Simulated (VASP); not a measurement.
# PW (Pnma) in VASP: single point with PBEsol

Aim: the single point of PW with PBEsol.

Program: VASP 6.6.1. These are calculated values, not measurements. Logs are shortened: lines on timing, memory, paths and dates and some standing lists are left out, and cuts for length are marked.

## Step 1: The cell of the first run

Symmetry: Pnma, No. 62, orthorhombic system. Conventional cell: a = 5.695 Å, b = 3.238 Å, c = 6.202 Å, α = 90.00°, β = 90.00°, γ = 90.00°. P (site symmetry m) has 6 W at 2.46 to 2.53 Å and 4 P at 2.76 to 3.24 Å within 3.3 Å. Within 3.3 Å of W (site symmetry m) lie 6 P at 2.46 to 2.53 Å and 6 W at 2.84 to 3.24 Å.

## Step 2: Single point, PBEsol

File INCAR:

```
SYSTEM = PW
PREC = Accurate ; ENCUT = 500
EDIFF = 1E-6 ; ISMEAR = 0
SIGMA = 0.1 ; LREAL = .False.
LASPH = .True. ; NELM = 120
ALGO = Normal ; ISIF = 2
LWAVE = .False. ; LCHARG = .False.
GGA = PS ; NBANDS = 48
GGA_COMPAT = .False.
```

File KPOINTS:

```
Automatic mesh
0
Gamma
  4 6 4
  0 0 0
```

File POSCAR:

```
PW
1.0
    5.6949301597      0.0000000000      0.0000000000
    0.0000000000      3.2383019733      0.0000000000
    0.0000000000      0.0000000000      6.2015082781
P W
4 4
Direct
    0.8175271974      0.7500000000      0.5656508323
    0.1824728026      0.2500000000      0.4343491677
    0.6824728026      0.2500000000      0.0656508323
    0.3175271974      0.7500000000      0.9343491677
   -0.0137969604      0.7500000000      0.1877097617
    0.0137969604      0.2500000000      0.8122902383
    0.5137969604      0.2500000000      0.6877097617
    0.4862030396      0.7500000000      0.3122902383
```

Potentials or basis: VASP PAW PBE potentials, release 64 (P, W_sv).

Started as:

```sh
cat potpaw_PBE.64/P/POTCAR potpaw_PBE.64/W_sv/POTCAR > POTCAR
mpirun -np 1 vasp_std > vasp.out
```

OUTCAR:

```text
SYSTEM = PW
   PREC = Accurate
   ENCUT = 500
   EDIFF = 1E-6
   ISMEAR = 0
   LREAL = .False.
   LASPH = .True.
   NELM = 120
   ISIF = 2
   GGA = PS

 ion  position               nearest neighbor table
   1  0.818  0.750  0.566-   8 2.46   7 2.49   7 2.49   6 2.49   6 2.49   5 2.53   2 2.76   2 2.76

   2  0.182  0.250  0.434-   7 2.46   8 2.49   8 2.49   5 2.49   5 2.49   6 2.53   1 2.76   1 2.76

   3  0.682  0.250  0.066-   6 2.46   5 2.49   5 2.49   8 2.49   8 2.49   7 2.53   4 2.76   4 2.76

   4  0.318  0.750  0.934-   5 2.46   6 2.49   6 2.49   7 2.49   7 2.49   8 2.53   3 2.76   3 2.76

   5  0.986  0.750  0.188-   4 2.46   3 2.49   3 2.49   2 2.49   2 2.49   1 2.53   6 2.84   6 2.84
                             8 2.95   8 2.95
   6  0.014  0.250  0.812-   3 2.46   4 2.49   4 2.49   1 2.49   1 2.49   2 2.53   5 2.84   5 2.84
                             7 2.95   7 2.95
   7  0.514  0.250  0.688-   2 2.46   1 2.49   1 2.49   4 2.49   4 2.49   3 2.53   8 2.84   8 2.84
                             6 2.95   6 2.95
   8  0.486  0.750  0.312-   1 2.46   2 2.49   2 2.49   3 2.49   3 2.49   4 2.53   7 2.84   7 2.84
                             5 2.95   5 2.95

  LATTYP: Found a simple orthorhombic cell.
 ALAT       =     3.2383019733
 B/A-ratio  =     1.7586161534
 C/A-ratio  =     1.9150494084

  Lattice vectors:

 A1 = (   0.0000000000,  -3.2383019733,   0.0000000000)
 A2 = (   5.6949301597,   0.0000000000,   0.0000000000)
 A3 = (   0.0000000000,   0.0000000000,   6.2015082781)

Analysis of symmetry for initial positions (statically):
=====================================================================
 Subroutine PRICEL returns:
 Original cell was already a primitive cell.

 Routine SETGRP: Setting up the symmetry group for a
 simple orthorhombic supercell.

 Subroutine GETGRP returns: Found  8 space group operations
 (whereof  2 operations were pure point group operations)
 out of a pool of  8 trial point group operations.

The static configuration has the point symmetry S_2 .
 The point group associated with its full space group is D_2h.

Analysis of symmetry for dynamics (positions and initial velocities):
=====================================================================
 Subroutine PRICEL returns:
 Original cell was already a primitive cell.

 Routine SETGRP: Setting up the symmetry group for a
 simple orthorhombic supercell.

 Subroutine GETGRP returns: Found  8 space group operations
 (whereof  2 operations were pure point group operations)
 out of a pool of  8 trial point group operations.

The dynamic configuration has the point symmetry S_2 .
 The point group associated with its full space group is D_2h.

 Subroutine INISYM returns: Found  8 space group operations
 (whereof  2 operations are pure point group operations),
 and found     1 'primitive' translations

----------------------------------------------------------------------------------------

                                     Primitive cell

  volume of cell :     114.3676

  direct lattice vectors                    reciprocal lattice vectors
     5.694930160  0.000000000  0.000000000     0.175594779  0.000000000  0.000000000
     0.000000000  3.238301973  0.000000000     0.000000000  0.308803814  0.000000000
     0.000000000  0.000000000  6.201508278     0.000000000  0.000000000  0.161251095

  length of vectors
     5.694930160  3.238301973  6.201508278     0.175594779  0.308803814  0.161251095

  position of ions in fractional coordinates (direct lattice)
     0.817527197  0.750000000  0.565650832
     0.182472803  0.250000000  0.434349168
     0.682472803  0.250000000  0.065650832
     0.317527197  0.750000000  0.934349168
     0.986203040  0.750000000  0.187709762
     0.013796960  0.250000000  0.812290238
     0.513796960  0.250000000  0.687709762
     0.486203040  0.750000000  0.312290238

  ion indices of the primitive-cell ions
   primitive index   ion index
                 1           1
                 2           2
                 3           3
                 4           4
                 5           5
                 6           6
                 7           7
                 8           8

----------------------------------------------------------------------------------------

 KPOINTS: Automatic mesh

Automatic generation of k-mesh.
 Grid dimensions read from file:
 generate k-points for:    4    6    4

 Generating k-lattice:

  Cartesian coordinates                     Fractional coordinates (reciprocal lattice)
     0.043898695  0.000000000  0.000000000     0.250000000  0.000000000  0.000000000
     0.000000000  0.051467302  0.000000000     0.000000000  0.166666667  0.000000000
     0.000000000  0.000000000  0.040312774     0.000000000  0.000000000  0.250000000

  Length of vectors
     0.043898695  0.051467302  0.040312774

  Shift w.r.t. Gamma in fractional coordinates (k-lattice)
     0.000000000  0.000000000  0.000000000

 Subroutine IBZKPT returns following result:
 ===========================================

 Found     36 irreducible k-points:

 Following reciprocal coordinates:
            Coordinates               Weight
  0.000000  0.000000  0.000000      1.000000
  0.250000  0.000000  0.000000      2.000000
  0.500000  0.000000  0.000000      1.000000
  0.000000  0.166667  0.000000      2.000000
  0.250000  0.166667  0.000000      4.000000
  0.500000  0.166667  0.000000      2.000000
[... 16 lines left out ...]
  0.250000  0.500000  0.250000      4.000000
  0.500000  0.500000  0.250000      2.000000
 [... further k-points ...]
   k-points           NKPTS =     36   k-points in BZ     NKDIM =     36   number of bands    NBANDS=     48
   number of dos      NEDOS =    301   number of ions     NIONS =      8
   total plane-waves  NPLWV =  48384
   dimension x,y,z NGX =    42 NGY =   24 NGZ =   48
   dimension x,y,z NGXF=    84 NGYF=   48 NGZF=   96
   ions per type =               4   4
   NGX,Y,Z   is equivalent  to a cutoff of  12.26, 12.32, 12.87 a.u.
   NGXF,Y,Z  is equivalent  to a cutoff of  24.52, 24.64, 25.74 a.u.
 SYSTEM =  PW
   PREC   = accura    normal or accurate (medium, high low for compatibility)
   ISTART =      0    job   : 0-new  1-cont  2-samecut
   ICHARG =      2    charge: 1-file 2-atom 10-const
   ISPIN  =      1    spin polarized calculation?
   LNONCOLLINEAR =      F non collinear calculations
   LSORBIT =      F    spin-orbit coupling
   LASPH  =      T    aspherical Exc in radial PAW
   ENCUT  =  500.0 eV  36.75 Ry    6.06 a.u.  10.38  5.90 11.31*2*pi/ulx,y,z
   NELM   =    120;   NELMIN=  2; NELMDL= -5     # of ELM steps
   EDIFF  = 0.1E-05   stopping-criterion for ELM
   LREAL  =      F    real-space projection
   EDIFFG = 0.1E-04   stopping-criterion for IOM
   NSW    =      0    number of steps for IOM
   IBRION =     -1    ionic relax: 0-MD 1-quasi-New 2-CG
   NFREE  =      0    steps in history (QN), initial steepest desc. (CG)
   ISIF   =      2    stress and relaxation
   ISYM   =      2    0-nonsym 1-usesym 2-fastsym
   POTIM  = 0.5000    time-step for ionic-motion
   TEBEG  =    0.0;   TEEND  =   0.0 temperature during run
   PSTRESS=    0.0 pullay stress
   NELECT =      76.0000    total number of electrons
   NUPDOWN=      -1.0000    fix difference up-down
   EMIN   =  10.00;   EMAX   =-10.00  energy-range for DOS
   EFERMI =   0.00;   METHOD = LEGACY
   ISMEAR =     0;   SIGMA  =   0.10  broadening in eV -4-tet -1-fermi 0-gaus
   EFERMI_NEDOS =   21; number of points for ismear=-14 and -15
   IALGO  =     38    algorithm
   IMIX   =      4    mixing-type and parameters
     AMIX     =   0.40;   BMIX     =  1.00
     AMIX_MAG =   1.60;   BMIX_MAG =  1.00
  volume/ion in A,a.u.               =      14.30        96.47
  Fermi-wavevector in a.u.,A,eV,Ry     =   1.428603  2.699669 27.768234  2.040908
  Thomas-Fermi vector in A             =   2.548647
   LORBIT       =      0    0 simple, 1 ext, 2 COOP (PROOUT), +10 PAW based schemes
   GGA     = PS    functional components
   LHFCALC =     F    Hartree Fock is set to
   AEXX    =    0.0000 exact exchange contribution
   IVDW    =     0    specifies the selected vdW correction
   LEPSILON=     F    determine dielectric tensor
   LRPA    =     F    only Hartree local field effects (RPA)
 non-spin polarized calculation
 Gauss-broadening in eV      SIGMA  =   0.10
  energy-cutoff  :      500.00
  volume of cell :      114.37
 maximum number of plane-waves:      2941
 NGX is ok and might be reduce to    42
   NGX = 21   NGY = 11   NGZ = 23

 number of electron      76.0000006 magnetization

 Free energy of the ion-electron system (eV)
  ---------------------------------------------------
  ext. energy  EPLUGINS =         0.00000000
  ---------------------------------------------------
  free energy    TOTEN  =       -81.93853634 eV

  energy without entropy =      -81.92161513  energy(sigma->0) =      -81.93007573

 E-fermi :  11.4426     XC(G=0): -12.9103

 val. band max:       11.4108807103   @ k =   0.2500   0.1667   0.2500
 cond. band min:      11.4525014981   @ k =   0.0000   0.5000   0.0000
 fundamental gap:      0.0416207878
 Fermi energy:        11.4426413341

 k-point     1 :       0.0000    0.0000    0.0000
  band No.  band energies     occupation
      1     -62.7511      2.00000
      2     -62.7270      2.00000
      3     -62.7126      2.00000
      4     -62.6885      2.00000
      5     -27.3445      2.00000
      6     -27.2763      2.00000
[... 40 lines left out ...]
     47      14.9594      0.00000
     48      15.0323      0.00000

 k-point     2 :       0.2500    0.0000    0.0000
  band No.  band energies     occupation
      1     -62.7476      2.00000
      2     -62.7305      2.00000
      3     -62.7090      2.00000
      4     -62.6920      2.00000
      5     -27.3118      2.00000
      6     -27.2275      2.00000
[... 40 lines left out ...]
     47      14.7987      0.00000
     48      15.0157      0.00000

 k-point     3 :       0.5000    0.0000    0.0000
  band No.  band energies     occupation
      1     -62.7390      2.00000
      2     -62.7390      2.00000
      3     -62.7005      2.00000
      4     -62.7005      2.00000
      5     -27.2589      2.00000
      6     -27.2589      2.00000
[... 1060 lines left out ...]
     47      15.3740      0.00000
     48      15.3741      0.00000

 k-point    24 :       0.5000    0.5000    0.2500
  band No.  band energies     occupation
      1     -62.7131      2.00000
      2     -62.7131      2.00000
      3     -62.7131      2.00000
      4     -62.7131      2.00000
      5     -27.2360      2.00000
      6     -27.2360      2.00000
[... 40 lines left out ...]
     47      14.7055      0.00000
     48      14.7055      0.00000

 [... further k-points ...]
[... 5 lines left out ...]
  --------------------------------------------------------------------------------------
  -------------------------------------------------------------------------------------
  Total        0.3239016      0.3059799      0.4515029      0.0000000      0.0000000      0.0000000
  in kB        4.5375418      4.2864757      6.3251097      0.0000000      0.0000000      0.0000000
  external PRESSURE =       5.0497091 kB  Pullay stress =       0.0000000 kB

 VOLUME and BASIS-vectors are now :
 -----------------------------------------------------------------------------
  energy-cutoff  :      500.00
  volume of cell :      114.37
      direct lattice vectors                 reciprocal lattice vectors
     5.694930160  0.000000000  0.000000000     0.175594779  0.000000000  0.000000000
     0.000000000  3.238301973  0.000000000     0.000000000  0.308803814  0.000000000
     0.000000000  0.000000000  6.201508278     0.000000000  0.000000000  0.161251095

 POSITION                                       TOTAL-FORCE (eV/Angst)
 -----------------------------------------------------------------------------------
      4.65576      2.42873      3.50789         0.019969      0.000000     -0.009620
      1.03917      0.80958      2.69362        -0.019969      0.000000      0.009620
      3.88663      0.80958      0.40713        -0.019969      0.000000     -0.009620
      1.80830      2.42873      5.79437         0.019969      0.000000      0.009620
      5.61636      2.42873      1.16408        -0.002871      0.000000      0.025218
      0.07857      0.80958      5.03742         0.002871     -0.000000     -0.025218
      2.92604      0.80958      4.26484         0.002871     -0.000000      0.025218
      2.76889      2.42873      1.93667        -0.002871      0.000000     -0.025218
 -----------------------------------------------------------------------------------
    total drift:                                0.000000     -0.000000     -0.000000

  FREE ENERGIE OF THE ION-ELECTRON SYSTEM (eV)
  ---------------------------------------------------
  free  energy   TOTEN  =       -81.9385363417 eV

  energy  without entropy=      -81.9216151259  energy(sigma->0) =      -81.93007573
```

It took 4.2 min on 1 thread of Intel Xeon 8481C, shared host; peak memory 0.29 GiB.

What came out:

| Property | Result |
| --- | --- |
| Free energy | -81.9385 eV |
| Pressure | 0.5 GPa |
| Largest force | 0.025 eV/Å |
| Band gap on the k mesh | zero (bands 38 and 39 overlap by 1.58 eV) |

Forces in eV/Å, atoms in the order of the input:
```
P    0.020  0.000 -0.010
P   -0.020  0.000  0.010
P   -0.020  0.000 -0.010
P    0.020  0.000  0.010
W   -0.003  0.000  0.025
W    0.003  0.000 -0.025
W    0.003  0.000  0.025
W   -0.003  0.000 -0.025
```

Caveat: the PAW data sets were made with another functional, which shifts forces and pressure a little; spin-orbit coupling is left out, which moves the levels of the heavy elements.

The gap in the log of VASP goes by the Fermi energy; the results here count the filled bands.